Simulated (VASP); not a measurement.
# NaLiICl (P1) in VASP: notebook

The runs below take NaLiICl through single point, with PBEsol.

All numbers are computed with VASP 6.6.1; they aren't measurements. Logs are shortened: lines on timing, memory, paths and dates and some standing lists are left out, and cuts for length are marked.

## Step 1: The cell of the first run

The typed cell holds 16 atoms: a = 8.447 Å, b = 8.447 Å, c = 8.766 Å, α = 118.80°, β = 118.80°, γ = 90.00°.

## Step 2: Single point, PBEsol

INCAR

```
SYSTEM = NaLiICl
PREC = Accurate
ENCUT = 650
EDIFF = 1E-6
ISMEAR = -1
SIGMA = 0.2241
LREAL = Auto
LASPH = .True.
NELM = 120
ALGO = Normal
ISIF = 2
LWAVE = .False.
LCHARG = .False.
GGA = PS
NBANDS = 62
GGA_COMPAT = .False.
ISYM = -1
```

KPOINTS

```
explicit points
4
Reciprocal
  0.25000000   0.25000000   0.25000000 2
  0.25000000   0.25000000   0.75000000 2
  0.25000000   0.75000000   0.25000000 2
  0.25000000   0.75000000   0.75000000 2
```

POSCAR

```
NaLiICl
1.0
    8.4474289650      0.0000000000      0.0000000000
    0.0000000000      8.4474289650      0.0000000000
   -4.2237144825     -4.2237144825      6.4159760219
Na Li I Cl
4 4 4 4
Direct
    0.5076464850      0.4973840725      0.5277711432
    0.5031535726      0.0048442033      0.4823735297
   -0.0145227707      0.4950322688      0.5040913477
   -0.0066544844      0.0026231313      0.5078948221
    0.0518105391      0.0383045362      0.0273832071
   -0.0414745013      0.4835734178     -0.0106666546
    0.5087857551      0.0574751829     -0.0023790613
    0.4834445904      0.5054929558     -0.0167000312
    0.2482160186      0.2358153225     -0.0246974115
    0.2501708205      0.7548714836      0.0054244280
    0.7463665038      0.2504165506     -0.0035885421
    0.7427853234      0.7474940934     -0.0076784888
    0.2210606045      0.2424157411      0.5001644316
    0.2528920906      0.7189524761      0.5080393051
    0.7462796555      0.2599291911      0.4974787919
    0.7700294006      0.7788556364      0.5143320344
```

Potentials or basis: VASP PAW PBE potentials, release 64 (Na_pv, Li_sv, I, Cl).

Run with:

```sh
> cat potpaw_PBE.64/Na_pv/POTCAR potpaw_PBE.64/Li_sv/POTCAR potpaw_PBE.64/I/POTCAR potpaw_PBE.64/Cl/POTCAR > POTCAR
> mpirun -np 1 vasp_std > vasp.out
```

OUTCAR:

```text
SYSTEM = NaLiICl
   PREC = Accurate
   ENCUT = 650
   EDIFF = 1E-6
   ISMEAR = -1
   LREAL = Auto
   LASPH = .True.
   NELM = 120
   ISIF = 2
   GGA = PS
   ISYM = -1

 ion  position               nearest neighbor table
   1  0.508  0.497  0.528-  12 2.98
   2  0.503  0.005  0.482-  10 3.06
   3  0.985  0.495  0.504-
   4  0.993  0.003  0.508-  16 2.71   9 3.00
   5  0.052  0.038  0.027-   9 2.68  10 2.91
   6  0.959  0.484  0.989-  11 2.71  12 2.88
   7  0.509  0.057  0.998-  11 2.59   9 2.65
   8  0.483  0.505  0.983-  10 2.89  12 2.94   9 2.98
   9  0.248  0.236  0.975-   7 2.65   5 2.68   8 2.98   4 3.00
  10  0.250  0.755  0.005-   8 2.89   5 2.91   2 3.06
  11  0.746  0.250  0.996-   7 2.59   6 2.71
  12  0.743  0.747  0.992-   6 2.88   8 2.94   1 2.98
  13  0.221  0.242  0.500-
  14  0.253  0.719  0.508-
  15  0.746  0.260  0.497-
  16  0.770  0.779  0.514-   4 2.71

IMPORTANT INFORMATION: All symmetrisations will be switched off!
NOSYMM: (Re-)initialisation of all symmetry stuff for point group C_1.

----------------------------------------------------------------------------------------

                                     Primitive cell

  volume of cell :     457.8380

  direct lattice vectors                    reciprocal lattice vectors
     8.447428965  0.000000000  0.000000000     0.118379214  0.000000000  0.077930466
     0.000000000  8.447428965  0.000000000     0.000000000  0.118379214  0.077930466
    -4.223714483 -4.223714483  6.415976022     0.000000000  0.000000000  0.155860932

  length of vectors
     8.447428965  8.447428965  8.766086719     0.141727893  0.141727893  0.155860932

  position of ions in fractional coordinates (direct lattice)
     0.507646485  0.497384072  0.527771143
     0.503153573  0.004844203  0.482373530
     0.985477229  0.495032269  0.504091348
     0.993345516  0.002623131  0.507894822
     0.051810539  0.038304536  0.027383207
     0.958525499  0.483573418  0.989333345
[... 8 lines left out ...]
     0.746279655  0.259929191  0.497478792
     0.770029401  0.778855636  0.514332034

  ion indices of the primitive-cell ions
   primitive index   ion index
                 1           1
                 2           2
                 3           3
                 4           4
                 5           5
                 6           6
[... 8 lines left out ...]
                15          15
                16          16

----------------------------------------------------------------------------------------

 KPOINTS: explicit points

Read explicit list of k-points.

 Found      4 k-points:

 Following reciprocal coordinates:
            Coordinates               Weight
  0.250000  0.250000  0.250000      0.250000
  0.250000  0.250000  0.750000      0.250000
  0.250000  0.750000  0.250000      0.250000
  0.250000  0.750000  0.750000      0.250000
   k-points           NKPTS =      4   k-points in BZ     NKDIM =      4   number of bands    NBANDS=     62
   number of dos      NEDOS =    301   number of ions     NIONS =     16
   total plane-waves  NPLWV = 392000
   dimension x,y,z NGX =    70 NGY =   70 NGZ =   80
   dimension x,y,z NGXF=   140 NGYF=  140 NGZF=  160
   ions per type =               4   4   4   4
   NGX,Y,Z   is equivalent  to a cutoff of  13.78, 13.78, 15.17 a.u.
   NGXF,Y,Z  is equivalent  to a cutoff of  27.55, 27.55, 30.34 a.u.
 SYSTEM =  NaLiICl
   PREC   = accura    normal or accurate (medium, high low for compatibility)
   ISTART =      0    job   : 0-new  1-cont  2-samecut
   ICHARG =      2    charge: 1-file 2-atom 10-const
   ISPIN  =      1    spin polarized calculation?
   LNONCOLLINEAR =      F non collinear calculations
   LSORBIT =      F    spin-orbit coupling
   LASPH  =      T    aspherical Exc in radial PAW
   ENCUT  =  650.0 eV  47.77 Ry    6.91 a.u.  17.56 17.56 18.22*2*pi/ulx,y,z
   NELM   =    120;   NELMIN=  2; NELMDL= -5     # of ELM steps
   EDIFF  = 0.1E-05   stopping-criterion for ELM
   LREAL  =      T    real-space projection
   EDIFFG = 0.1E-04   stopping-criterion for IOM
   NSW    =      0    number of steps for IOM
   IBRION =     -1    ionic relax: 0-MD 1-quasi-New 2-CG
   NFREE  =      0    steps in history (QN), initial steepest desc. (CG)
   ISIF   =      2    stress and relaxation
   ISYM   =     -1    0-nonsym 1-usesym 2-fastsym
   POTIM  = 0.5000    time-step for ionic-motion
   TEBEG  =    0.0;   TEEND  =   0.0 temperature during run
   PSTRESS=    0.0 pullay stress
   NELECT =      96.0000    total number of electrons
   NUPDOWN=      -1.0000    fix difference up-down
   EMIN   =  10.00;   EMAX   =-10.00  energy-range for DOS
   EFERMI =   0.00;   METHOD = LEGACY
   ISMEAR =    -1;   SIGMA  =   0.22  broadening in eV -4-tet -1-fermi 0-gaus
   EFERMI_NEDOS =   21; number of points for ismear=-14 and -15
   IALGO  =     38    algorithm
   IMIX   =      4    mixing-type and parameters
     AMIX     =   0.40;   BMIX     =  1.00
     AMIX_MAG =   1.60;   BMIX_MAG =  1.00
  volume/ion in A,a.u.               =      28.61       193.10
  Fermi-wavevector in a.u.,A,eV,Ry     =   0.972586  1.837921 12.870068  0.945923
  Thomas-Fermi vector in A             =   2.102896
   LORBIT       =      0    0 simple, 1 ext, 2 COOP (PROOUT), +10 PAW based schemes
   GGA     = PS    functional components
   LHFCALC =     F    Hartree Fock is set to
   AEXX    =    0.0000 exact exchange contribution
   IVDW    =     0    specifies the selected vdW correction
   LEPSILON=     F    determine dielectric tensor
   LRPA    =     F    only Hartree local field effects (RPA)
 non-spin polarized calculation
  energy-cutoff  :      650.00
  volume of cell :      457.84
 maximum number of plane-waves:     17248
 NGX is ok and might be reduce to    70
   NGX = 35   NGY = 35   NGZ = 37

 number of electron      95.9999999 magnetization

 Free energy of the ion-electron system (eV)
  ---------------------------------------------------
  ext. energy  EPLUGINS =         0.00000000
  ---------------------------------------------------
  free energy    TOTEN  =       -50.86739646 eV

  energy without entropy =      -50.86692463  energy(sigma->0) =      -50.86716055

 E-fermi :   2.4064     XC(G=0):  -7.6917

 val. band max:       -0.0311959584   @ k =   0.2500   0.2500   0.2500
 cond. band min:       4.4428499018   @ k =   0.2500   0.2500   0.7500
 fundamental gap:      4.4740458602
 Fermi energy:         2.4063739600

 k-point     1 :       0.2500    0.2500    0.2500
  band No.  band energies     occupation
      1     -44.6521      2.00000
      2     -44.6198      2.00000
      3     -44.5906      2.00000
      4     -44.4828      2.00000
      5     -21.9475      2.00000
      6     -21.9230      2.00000
[... 52 lines left out ...]
     59       6.6998      0.00000
     60       6.9368      0.00000

 k-point     2 :       0.2500    0.2500    0.7500
  band No.  band energies     occupation
      1     -44.6521      2.00000
      2     -44.6197      2.00000
      3     -44.5906      2.00000
      4     -44.4828      2.00000
      5     -21.9475      2.00000
      6     -21.9230      2.00000
[... 52 lines left out ...]
     59       6.7230      0.00000
     60       6.9502      0.00000

 k-point     3 :       0.2500    0.7500    0.2500
  band No.  band energies     occupation
      1     -44.6521      2.00000
      2     -44.6197      2.00000
      3     -44.5906      2.00000
      4     -44.4828      2.00000
      5     -21.9475      2.00000
      6     -21.9230      2.00000
[... 52 lines left out ...]
     59       6.8173      0.00000
     60       6.8472      0.00000

 k-point     4 :       0.2500    0.7500    0.7500
  band No.  band energies     occupation
      1     -44.6521      2.00000
      2     -44.6197      2.00000
      3     -44.5906      2.00000
      4     -44.4828      2.00000
      5     -21.9475      2.00000
      6     -21.9230      2.00000
[... 52 lines left out ...]
     59       6.8308      0.00000
     60       6.9260      0.00000
 [bands above 60 left out]

------------------------ aborting loop because EDIFF is reached ----------------------------------------

  FORCE on cell =-STRESS in cart. coord.  units (eV):
  Direction    XX          YY          ZZ          XY          YZ          ZX
  --------------------------------------------------------------------------------------
  -------------------------------------------------------------------------------------
  Total       -5.0497986     -5.3989509     -4.4284523      1.0023897     -0.1227338      0.1733222
  in kB      -17.6714753    -18.8933136    -15.4971101      3.5078043     -0.4294997      0.6065308
  external PRESSURE =     -17.3539664 kB  Pullay stress =       0.0000000 kB

 VOLUME and BASIS-vectors are now :
 -----------------------------------------------------------------------------
  energy-cutoff  :      650.00
  volume of cell :      457.84
      direct lattice vectors                 reciprocal lattice vectors
     8.447428965  0.000000000  0.000000000     0.118379214  0.000000000  0.077930466
     0.000000000  8.447428965  0.000000000     0.000000000  0.118379214  0.077930466
    -4.223714483 -4.223714483  6.415976022     0.000000000  0.000000000  0.155860932

 POSITION                                       TOTAL-FORCE (eV/Angst)
 -----------------------------------------------------------------------------------
      2.05915      1.97246      3.38617        -0.100244      0.179473     -0.226680
      2.21295     -1.99649      3.09490        -0.016350     -0.175906      0.095242
      6.19561      2.05261      3.23424         0.135791      0.180481      0.077450
      6.24601     -2.12304      3.25864         0.081246     -0.025025     -0.321561
      0.32201      0.20792      0.17569        -0.298773     -0.316987     -0.009198
      3.91841     -0.09371      6.34754         0.245422      0.322883      0.059147
[... 8 lines left out ...]
      4.20294      0.09452      3.19181        -0.164129     -0.034902      0.038652
      4.33238      4.40694      3.29994        -0.157423     -0.134547     -0.034117
 -----------------------------------------------------------------------------------
    total drift:                                0.011530      0.001579      0.006291

  FREE ENERGIE OF THE ION-ELECTRON SYSTEM (eV)
  ---------------------------------------------------
  free  energy   TOTEN  =       -50.8673964597 eV

  energy  without entropy=      -50.8669246348  energy(sigma->0) =      -50.86716055
```

Wall time 3 min (1 thread of Intel Xeon 6975P-C (Granite Rapids), shared host); peak memory 0.79 GiB.

What came out:

```yaml
Free_energy: -50.8674 eV
Pressure: -1.7 GPa
Largest_force: 0.722 eV/Å
Band_gap_on_the_k_mesh: 4.47 eV (least direct gap 4.54 eV)
```

Forces on the atoms (eV/Å):
```
Na  -0.100  0.179 -0.227
Na  -0.016 -0.176  0.095
Na   0.136  0.180  0.077
Na   0.081 -0.025 -0.322
Li  -0.299 -0.317 -0.009
Li   0.245  0.323  0.059
Li  -0.112 -0.707 -0.091
Li   0.043  0.113 -0.043
I   -0.136  0.382  0.376
I   -0.082 -0.043 -0.032
I    0.241  0.123 -0.045
I    0.001 -0.052  0.251
Cl   0.308  0.021 -0.037
Cl   0.011  0.168 -0.057
Cl  -0.164 -0.035  0.039
Cl  -0.157 -0.135 -0.034
```

Stress tensor (GPa, compression positive):
```
-1.77  0.35  0.06
 0.35 -1.89 -0.04
 0.06 -0.04 -1.55
```

Caveat: the atoms stand as in a frame of molecular dynamics; the PAW data sets were made with another functional, which shifts forces and pressure a little; spin-orbit coupling is left out, which moves the levels of the heavy elements; a shifted mesh leaves out Γ, where band edges can lie.

## Step 3: Single point, PBEsol

INCAR

```
SYSTEM = NaLiICl
PREC = Accurate ; ENCUT = 650
EDIFF = 1E-6 ; ISMEAR = -1
SIGMA = 0.2241 ; LREAL = Auto
LASPH = .True. ; NELM = 120
ALGO = Normal ; ISIF = 2
LWAVE = .False. ; LCHARG = .False.
GGA = PS ; NBANDS = 62
GGA_COMPAT = .False. ; ISYM = -1
```

KPOINTS is that of step 2.

POSCAR

```
NaLiICl
1.0
    8.4474289650      0.0000000000      0.0000000000
    0.0000000000      8.4474289650      0.0000000000
   -4.2237144825     -4.2237144825      6.4159760219
Na Li I Cl
4 4 4 4
Direct
    0.5228034362      0.4953362623      0.5575717534
    0.5052846429      0.0513704383      0.4810415422
   -0.0518696520      0.4972002507      0.5009284619
   -0.0163385311      0.0126141835      0.5122657860
    0.0826792641      0.0711944679      0.0667027119
   -0.0608738178      0.5223159339      0.0080142132
    0.4908014474      0.0311122312     -0.0377908208
    0.4626206457      0.5235319599     -0.0333012466
    0.2442491809      0.2288404689     -0.0475087499
    0.2502083265      0.7566516500      0.0078963824
    0.7504601098      0.2585399034      0.0068876504
    0.7407245788      0.7437204015     -0.0140153267
    0.1795511769      0.2150494333      0.4791445588
    0.2603402075      0.6936166535      0.5200951482
    0.7528347301      0.2635655078      0.5117592380
    0.7808026271      0.8130010630      0.5293051265
```

Potentials or basis: VASP PAW PBE potentials, release 64 (Na_pv, Li_sv, I, Cl).

Run with:

```sh
> cat potpaw_PBE.64/Na_pv/POTCAR potpaw_PBE.64/Li_sv/POTCAR potpaw_PBE.64/I/POTCAR potpaw_PBE.64/Cl/POTCAR > POTCAR
> mpirun -np 1 vasp_std > vasp.out
```

It took 3.6 min on 1 thread of Intel Xeon 6975P-C (Granite Rapids), shared host; peak memory 0.79 GiB.

The run converged. Its results:

```
Free energy            : -50.0470 eV
Pressure               : -0.6 GPa
Largest force          : 0.963 eV/Å
Band gap on the k mesh : 4.31 eV
```

Forces in eV/Å, atoms in the order of the input:
```
Na  -0.176  0.376 -0.833
Na  -0.170 -0.650  0.146
Na   0.394  0.400  0.071
Na   0.061 -0.025 -0.502
Li  -0.385 -0.173  0.001
Li   0.605 -0.349  0.137
Li  -0.058 -0.492 -0.370
Li   0.089 -0.223  0.025
I   -0.021  0.270  0.853
I   -0.267  0.150  0.026
I    0.187  0.079 -0.111
I   -0.377  0.396  0.700
Cl   0.869  0.387 -0.150
Cl  -0.066  0.173  0.047
Cl  -0.243  0.218  0.075
Cl  -0.443 -0.538 -0.117
```

Stress tensor (GPa, compression positive):
```
-0.82  0.50  0.20
 0.50 -0.64  0.00
 0.20  0.00 -0.47
```

Levels at points of the mesh, in eV from the valence-band top:
| k point | band 46 | band 47 | band 48 | band 49 | band 50 | band 51 |
| --- | --- | --- | --- | --- | --- | --- |
| (0.25, 0.25, 0.25) | -0.21 | -0.18 | -0.06 | 5.12 | 5.56 | 5.62 |

Caveat: the atoms stand as in a frame of molecular dynamics; the PAW data sets were made with another functional, which shifts forces and pressure a little; spin-orbit coupling is left out, which moves the levels of the heavy elements; a shifted mesh leaves out Γ, where band edges can lie. A k mesh can miss the band edges.

## Step 4: Single point, PBEsol

INCAR

```
SYSTEM = NaLiICl
PREC = Accurate
ENCUT = 650
EDIFF = 1E-6
ISMEAR = -1
SIGMA = 0.2241
LREAL = Auto
LASPH = .True.
NELM = 120
ALGO = Normal
ISIF = 2
LWAVE = .False.
LCHARG = .False.
GGA = PS
NBANDS = 62
GGA_COMPAT = .False.
ISYM = -1
```

KPOINTS is that of step 3.

POSCAR

```
NaLiICl
1.0
    8.4474289650      0.0000000000      0.0000000000
    0.0000000000      8.4474289650      0.0000000000
   -4.2237144825     -4.2237144825      6.4159760219
Na Li I Cl
4 4 4 4
Direct
    0.5311812846      0.4911076715      0.5580888999
    0.5165324741      0.0969733379      0.4760557068
   -0.0851795953      0.5095646778      0.5054253615
   -0.0238233932      0.0167180545      0.4968656350
    0.1111844459      0.1319356118      0.1556065666
   -0.0498953607      0.5293407619      0.0062841569
    0.4893971407     -0.0229832555     -0.0555862427
    0.4851803088      0.5109672081     -0.0290381384
    0.2449955351      0.2273060108     -0.0588658684
    0.2506936888      0.7565415648      0.0076153651
    0.7571468474      0.2601900790      0.0154492473
    0.7325445975      0.7425142581     -0.0240183254
    0.1456363740      0.1785394030      0.4312159195
    0.2819924052      0.6853750219      0.5366974546
    0.7514963741      0.2711298606      0.5170823564
    0.7797907199      0.8365631417      0.5369853298
```

Run with:

```sh
> cat potpaw_PBE.64/Na_pv/POTCAR potpaw_PBE.64/Li_sv/POTCAR potpaw_PBE.64/I/POTCAR potpaw_PBE.64/Cl/POTCAR > POTCAR
> mpirun -np 1 vasp_std > vasp.out
```

Run time: 3.6 min. Hardware: 1 thread of Intel Xeon 6975P-C (Granite Rapids), shared host; peak memory 0.77 GiB.

It converged, with:

| Item | Value |
| --- | --- |
| Free energy | -49.0371 eV |
| Pressure | 0.4 GPa |
| Largest force | 2.609 eV/Å |
| Band gap on the k mesh | 3.78 eV |

Forces in eV/Å, atoms in the order of the input:
```
Na  -0.210  0.729 -0.928
Na  -1.523 -2.112 -0.149
Na   0.670  0.789  0.050
Na  -0.390 -0.535 -0.196
Li   0.031  0.318 -1.038
Li   0.513 -0.363  0.138
Li  -0.200 -0.027 -0.568
Li  -0.203 -0.129  0.252
I    0.044 -0.047  0.931
I   -0.115  0.040  0.068
I    0.046  0.203 -0.134
I   -0.191  0.072  0.932
Cl   1.055  0.569  0.612
Cl  -0.207  0.129  0.031
Cl   1.073  0.974  0.297
Cl  -0.391 -0.609 -0.300
```

Stress tensor (GPa, compression positive):
```
 0.50  1.40  0.24
 1.40  0.09 -0.11
 0.24 -0.11  0.57
```

Levels at points of the mesh, in eV from the valence-band top:
```csv
k point,band 45,band 46,band 47,band 48,band 49,band 50,band 51,band 52
"(0.25, 0.25, 0.25)",-0.43,-0.34,-0.25,-0.03,4.35,5.08,5.32,5.41
```

Caveat: the atoms stand as in a frame of molecular dynamics; the PAW data sets were made with another functional, which shifts forces and pressure a little; spin-orbit coupling is left out, which moves the levels of the heavy elements; a shifted mesh leaves out Γ, where band edges can lie. A k mesh can miss the band edges.

## Step 5: The runs side by side

| cell | gap on the mesh (eV) | pressure (GPa) | largest force (eV/Å) |
| --- | --- | --- | --- |
| as given, atomic positions A | 4.47 | -1.7 | 0.72 |
| as given, atomic positions B | 4.31 | -0.6 | 0.96 |
| as given, atomic positions C | 3.78 | 0.4 | 2.61 |

Alike in all rows: task single point; level PBEsol; potentials or basis VASP PAW PBE potentials, release 64 (Na_pv, Li_sv, I, Cl); no spin polarisation; k mesh 2 × 2 × 2, shifted; cutoff (eV) 650; smearing fermi-dirac 0.2241 eV.

Caveats: the atoms stand as in a frame of molecular dynamics; the PAW data sets were made with another functional, which shifts forces and pressure a little; spin-orbit coupling is left out, which moves the levels of the heavy elements; a shifted mesh leaves out Γ, where band edges can lie.

Total energies depend on the potentials used, so only differences within one code and one set of settings carry meaning.
